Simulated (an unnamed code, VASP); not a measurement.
**SiO2: VASP beside the unnamed code**

Wanted: the spread between two codes on one cell, functional and k mesh. The cell is taken from a series of runs on this material, whose earlier steps may have relaxed, scaled, displaced or heated it; both programs get it as it stands.

Calculated with the unnamed code; plane waves, with VASP 6.6.1 beside it; PBEsol.

### Step 1. Set-up

It takes space group Pbcn (No. 60, orthorhombic). Conventional cell: a = 4.081 Å, b = 5.041 Å, c = 4.496 Å, α = 90.00°, β = 90.00°, γ = 90.00°. Nearest to Si lie 6 O at 1.77 to 1.82 Å. Nearest to O lie 3 Si at 1.77 to 1.82 Å. Farther neighbours and most contacts between anions are not listed.

### Step 2. The unnamed code: relaxation of cell and atoms, PBEsol

The unnamed code runs on its PAW soft_1 files.

The relaxed volume is the usual yardstick between codes: in a stiff, nearly cubic crystal its relative difference is about their pressure difference at one cell divided by the bulk modulus.

input.yaml reads:

```yaml
crystal:
  lattice:
    - [4.0812325104, 0.0, 0.0]
    - [0.0, 5.0405402925, 0.0]
    - [0.0, 0.0, 4.4955689805]
  atoms:
    - { symbol: Si, position: [0.5, 0.3479584869, 0.75] }
    - { symbol: Si, position: [0.0, 0.1520415131, 0.25] }
    - { symbol: Si, position: [0.5, 0.6520415131, 0.25] }
    - { symbol: Si, position: [0.0, 0.8479584869, 0.75] }
    - { symbol: O, position: [0.268393907, 0.6171426022, 0.5801515187] }
    - { symbol: O, position: [0.768393907, 0.8828573978, 0.4198484813] }
    - { symbol: O, position: [0.231606093, 0.8828573978, 0.0801515187] }
    - { symbol: O, position: [0.731606093, 0.6171426022, 0.9198484813] }
    - { symbol: O, position: [0.268393907, 0.3828573978, 0.0801515187] }
    - { symbol: O, position: [0.768393907, 0.1171426022, 0.9198484813] }
    - { symbol: O, position: [0.231606093, 0.1171426022, 0.5801515187] }
    - { symbol: O, position: [0.731606093, 0.3828573978, 0.4198484813] }
kpoints:
  mp_grid: { grid: [6, 4, 4] }
hamiltonian:
  xc: pbesol
  pseudopotentials: { kind: paw, paw: { folder: soft_1 }, xc_functional: pbe }
scf:
  occupations: { method: fixed }
output:
  forces: true
  stress: true
  eigenvalues: true
basis:
  ecutwfc: 600.0
relax:
  adjacent_minimum: "off"
  f_tol: 0.001
  max_steps: 60
  cell: { stress_tol: 0.01 }
```

On the command line:

```console
$ dft run input.yaml --threads 4 --pin off --max-ram 16384MiB --backend cpu --events-out ev --progress --plain --runs-dir out
```

Numbers of over 12 decimals in the logs are rounded to 6 here.

The log of the run:

```text
Engine: dft, aarch64-unknown-linux-gnu
Pseudopotentials: kind: paw
Pseudopotential: Si, paw, valence charge 4, recommended cutoff 420 eV (normal), soft_1/Si.paw
Pseudopotential: O, paw, valence charge 6, recommended cutoff 420 eV (normal), soft_1/O.paw
Functional definition: PBEsol
  exchange = pbesol_x
  correlation = pbesol_c
Crystal: 12 atoms, lattice volume = 92.481 Å³
Basis set: ecut = 600 eV, 3065 PW (Γ), exchange–correlation on 72×90×72 points (8 copies of the dense FFT grid, shifted against one another)
Bands: 44, of which v1, the nominal top of the filled ones, is band 32 counted from 1 (31 counted from 0)
Symmetry: 8 space group operations
Space group: Pbcn (ITA 60), of the structure as read, at distance tolerance 4.5e-5 Å
k-points: 36 of 96
Non-local potential: Si, projectors of the file, l = 0: 2, l = 1: 2, l = 2: 1
Non-local potential: O, projectors of the file, l = 0: 2, l = 1: 2, l = 2: 1
PAW form: soft (Blöchl's): semilocal exchange-correlation on the pseudo side does not see the compensation charge
PAW frozen core: Si, regenerated for the run's functional, and the local potential with it (the file was generated under x = pbe(κ = 0.804, μ = 0.219515), c = pbe(β = 0.066725))
PAW frozen core: O, regenerated for the run's functional, and the local potential with it (the file was generated under x = pbe(κ = 0.804, μ = 0.219515), c = pbe(β = 0.066725))
PAW one-centre angular grid: Si, 110 points (default); XC on 64 Gauss nodes
PAW one-centre angular grid: O, 110 points (default); XC on 64 Gauss nodes
Initial density: superposition of atomic densities (chi_scale 0.1, normalization cell, long waves kept (reshape's long-wave potential 0.00 eV rms))
Initial wavefunctions: pseudopotential atomic-orbital guess
Functional: x = pbesol(κ = 0.804, μ = 0.123457), c = pbesol(β = 0.046)
SCF iter   1: F=—  HF=-6988.870783 eV  |F-HF|=—  |Δ(HF+E_count)|=         —  Δρ=1.36e-1  dr2=1.39e1  ethr=3.10e-3  ⟨swp⟩=4.8  Hψ=6174  notcnv=0  defer=329
preconditioner: auto → Resta (q_TF=auto, 2.566 Å⁻¹)  ε∞=3.6  [insulator: Δε(μ)=6.738 eV  Ē_g=19.318 eV  n_scr=28 (ndim 8)  ℏωp=30.9 eV  f_vac=0.000  ε∞_Penn≈3.6]
SCF iter   2: F=—  HF=-6985.164511 eV  |F-HF|=—  |Δ(HF+E_count)|=    3.71e0  Δρ=4.64e-2  dr2=8.68e-1  ethr=3.10e-3  ⟨swp⟩=3.2  Hψ=3297  notcnv=0  defer=344
SCF iter   3: F=—  HF=-6985.091704 eV  |F-HF|=—  |Δ(HF+E_count)|=   7.28e-2  Δρ=2.22e-2  dr2=1.88e-1  ethr=1.36e-3  ⟨swp⟩=2.0  Hψ=1435  notcnv=0  defer=345
SCF iter   4: F=—  HF=-6985.092964 eV  |F-HF|=—  |Δ(HF+E_count)|=   1.26e-3  Δρ=1.40e-3  dr2=9.61e-4  ethr=2.94e-4  ⟨swp⟩=3.9  Hψ=2481  notcnv=0  defer=352
SCF iter   5: F=—  HF=-6985.093875 eV  |F-HF|=—  |Δ(HF+E_count)|=   9.11e-4  Δρ=2.23e-4  dr2=3.92e-5  ethr=1.50e-6  ⟨swp⟩=2.0  Hψ=2506  notcnv=0  defer=352
SCF iter   6: F=—  HF=-6985.093982 eV  |F-HF|=—  |Δ(HF+E_count)|=   1.07e-4  Δρ=4.55e-5  dr2=1.43e-6  ethr=6.13e-8  ⟨swp⟩=2.1  Hψ=2460  notcnv=0  defer=342
SCF iter   7: F=-6985.093983 eV  HF=-6985.093983 eV  |F-HF|=1.84e-8  |Δ(HF+E_count)|=   6.88e-7  Δρ=6.05e-6  dr2=2.49e-8  ethr=1.56e-10  ⟨swp⟩=18.0  Hψ=11518  notcnv=0
SCF 1 converged in 7 iterations: F = -6985.093983 eV  dr2 = 2.49e-8
  greatest PAW one-centre occupation: 0.857 electrons in one spin orbital (limit 2), on the O atom at site 11 (counted from 0), in its partial waves of l = 0
relax step   1: F+E_penalty+E_count = -6985.09398254 eV  Δ(F+E_penalty+E_count) = +0.000e0 eV  max|allowed force component| = 3.748e-3 eV/Å  Δτ_max = 0.0000 Å  P = -0.003 GPa  Ω = 92.481 Å³  (7 SCF iters, dr2 threshold 1.00e-7 eV, accepted)
[...]
relax step   2: F+E_penalty+E_count = -6985.09398345 eV  Δ(F+E_penalty+E_count) = -9.030e-7 eV  max|allowed force component| = 3.376e-3 eV/Å  Δτ_max = 0.0000 Å  P = -0.002 GPa  Ω = 92.481 Å³  energy of the carried Pulay correction = +9.022e-8 eV  (3 SCF iters, dr2 threshold 8.78e-10 eV, accepted)
[...]
relax step   4: F+E_penalty+E_count = -6985.09398496 eV  Δ(F+E_penalty+E_count) = +1.247e-7 eV  max|allowed force component| = 1.158e-3 eV/Å  Δτ_max = 0.0002 Å  P = +0.003 GPa  Ω = 92.479 Å³  energy of the carried Pulay correction = +4.016e-7 eV  (4 SCF iters, dr2 threshold 1.35e-10 eV, rejected (line search))
[...]
relax step   5: F+E_penalty+E_count = -6985.09398529 eV  Δ(F+E_penalty+E_count) = -2.117e-7 eV  max|allowed force component| = 4.489e-5 eV/Å  Δτ_max = 0.0001 Å  P = -0.000 GPa  Ω = 92.480 Å³  energy of the carried Pulay correction = +2.632e-7 eV  (5 SCF iters, accepted)
[...]
relax step   6: F+E_penalty+E_count = -6985.09398517 eV  Δ(F+E_penalty+E_count) = +1.290e-7 eV  max|allowed force component| = 4.537e-5 eV/Å  Δτ_max = 0.0000 Å  P = -0.000 GPa  Ω = 92.480 Å³  stress off target by 2.21e-3 GPa  SCF on the basis re-selected at this cell (its energy is not comparable with the rows above)  (5 SCF iters)
basis re-selected at this cell: Δ(F+E_penalty+E_count) = +1.290e-7 eV, ΔP = -0.000 GPa vs the last step (what re-selecting the basis moved, of the pressure what is left beyond the Pulay correction that the steps carried, after the strain that the cell walked since its last selection, with what the two solves' SCF thresholds leave and, on support functions, any second-order correction that the steps lacked; it is no m [...]
SCF converged after 5 iterations
Free energy (F): -6985.093985 eV
Harris-Foulkes:  -6985.093985 eV  (|F-HF|=0.00e0)
Internal energy: -6985.093985 eV  (E = F + TS)
E sigma→0 (E₀):  -6985.093985 eV
Fermi energy:    10.181265 eV
--- Per-component energies (eV) ---
  E_band       = 139.069642
  E_kinetic    = 1566.882471
  E_local      = -2345.009970  (includes V_loc(G=0)·N_el)
  E_nonlocal   = 502.994685
  E_hartree    = 855.936487
  E_xc         = -801.260688
  E_vxc        = -934.321501  (∫ρ·V_xc dr)
  E_paw        = -3254.690269  (= ΣΔE_a)
  E_vpaw       = -363.350572  (= ΣTr[D̂ρ^β])
  E_aug_tail   = 0.001601  (compensation charges beyond the density's cutoff)
  E_ewald      = -3510.356849
  E_core_change = 0.408546  (= ΣΔE_core)
  E_smearing   = -0.000000  (= −TS)
  E_closure    = -0.000000  (closes the sum)
  Σ components = -6985.093985   (vs F -6985.093985, Δ=0.00e0)
--- Forces (eV/Å), atoms counted from 1 ---
  atom   1  Si    -0.00000000     0.00001467    -0.00000000
  atom   2  Si    -0.00000000    -0.00001467     0.00000000
  atom   3  Si     0.00000000    -0.00001467     0.00000000
  atom   4  Si     0.00000000     0.00001467     0.00000000
  atom   5  O      0.00004537     0.00001055    -0.00001441
  atom   6  O      0.00004537    -0.00001055     0.00001441
  atom   7  O     -0.00004537    -0.00001055    -0.00001441
  atom   8  O     -0.00004537     0.00001055     0.00001441
  atom   9  O      0.00004537    -0.00001055    -0.00001441
  atom  10  O      0.00004537     0.00001055     0.00001441
  atom  11  O     -0.00004537     0.00001055    -0.00001441
  atom  12  O     -0.00004537    -0.00001055     0.00001441
  max |Σ_I F_I| component: 1.30e-18 eV/Å
--- Stress (GPa, compression-positive) ---
       -0.002206       0.000000       0.000000
        0.000000       0.001428      -0.000000
        0.000000      -0.000000       0.000067
  P = ⅓ Tr σ = -0.0002 GPa (-0.002 kbar)
--- Band table (eV; the first three rows and the last of 36) ---
  k-point 0: bands = [... 28 lower, 9.3766, 9.7876, 9.8294, 10.1813, 15.8197, 17.8011, 18.8846, 19.0744, ... 8 higher]
  k-point 1: bands = [... 28 lower, 9.2298, 9.4880, 9.6469, 10.0667, 16.7838, 18.1852, 18.8387, 18.9007, ... 8 higher]
  k-point 2: bands = [... 28 lower, 9.4151, 9.4151, 9.7024, 9.7024, 17.9653, 17.9653, 18.2777, 18.2777, ... 8 higher]
  k-point 35: bands = [... 28 lower, 9.1714, 9.1714, 9.1714, 9.1714, 18.3922, 18.3922, 18.3922, 18.3922, ... 8 higher]
--- Relaxed structure (5 steps of the walk, 4 accepted, 1 SCFs on fresh bases) ---
  F+E_penalty+E_count = -6985.09398517 eV   max|allowed force component| = 4.537e-5 eV/Å   (the final SCF, on the basis selected at the relaxed cell)
  cell:  # Å, volume = 92.4798 Å³
    - [4.081280, 0.0, 0.0]
    - [0.0, 5.040563, 0.0]
    - [0.0, 0.0, 4.495432]
  atoms:
    - { symbol: Si, position: [0.5, 0.347922, 0.750000] }
    - { symbol: Si, position: [0, 0.152078, 0.250000] }
    - { symbol: Si, position: [0.5, 0.652078, 0.250000] }
    - { symbol: Si, position: [0, 0.847922, 0.750000] }
    - { symbol: O, position: [0.268388, 0.617158, 0.580146] }
    - { symbol: O, position: [0.768388, 0.882842, 0.419854] }
    - { symbol: O, position: [0.231612, 0.882842, 0.080146] }
    - { symbol: O, position: [0.731612, 0.617158, 0.919854] }
    - { symbol: O, position: [0.268388, 0.382842, 0.080146] }
    - { symbol: O, position: [0.768388, 0.117158, 0.919854] }
    - { symbol: O, position: [0.231612, 0.117158, 0.580146] }
    - { symbol: O, position: [0.731612, 0.382842, 0.419854] }
```

Wall time 18 s (4 threads of Arm Neoverse V2, shared host); peak memory 0.57 GiB.

The column dr2 measures how far the density is from self-consistency, as an energy; F and HF (Harris–Foulkes) agree once it is small.

(Continued in part 2 of 2.)

[Lines on the potential files, build, host, timing and source positions are cut from VASP's logs without a mark.]

[Logs are printed without paths, hosts, clocks, repeated set-up lines and the standing remarks that a program may print on its own settings, such as how far it seeks lower states.]

[Hosts, paths, dates, database ids (printed as entryN), source tags and the programs' standing remarks are cut or masked in the printed files.]

[VASP runs that did not converge can be left out without a line of their own.]
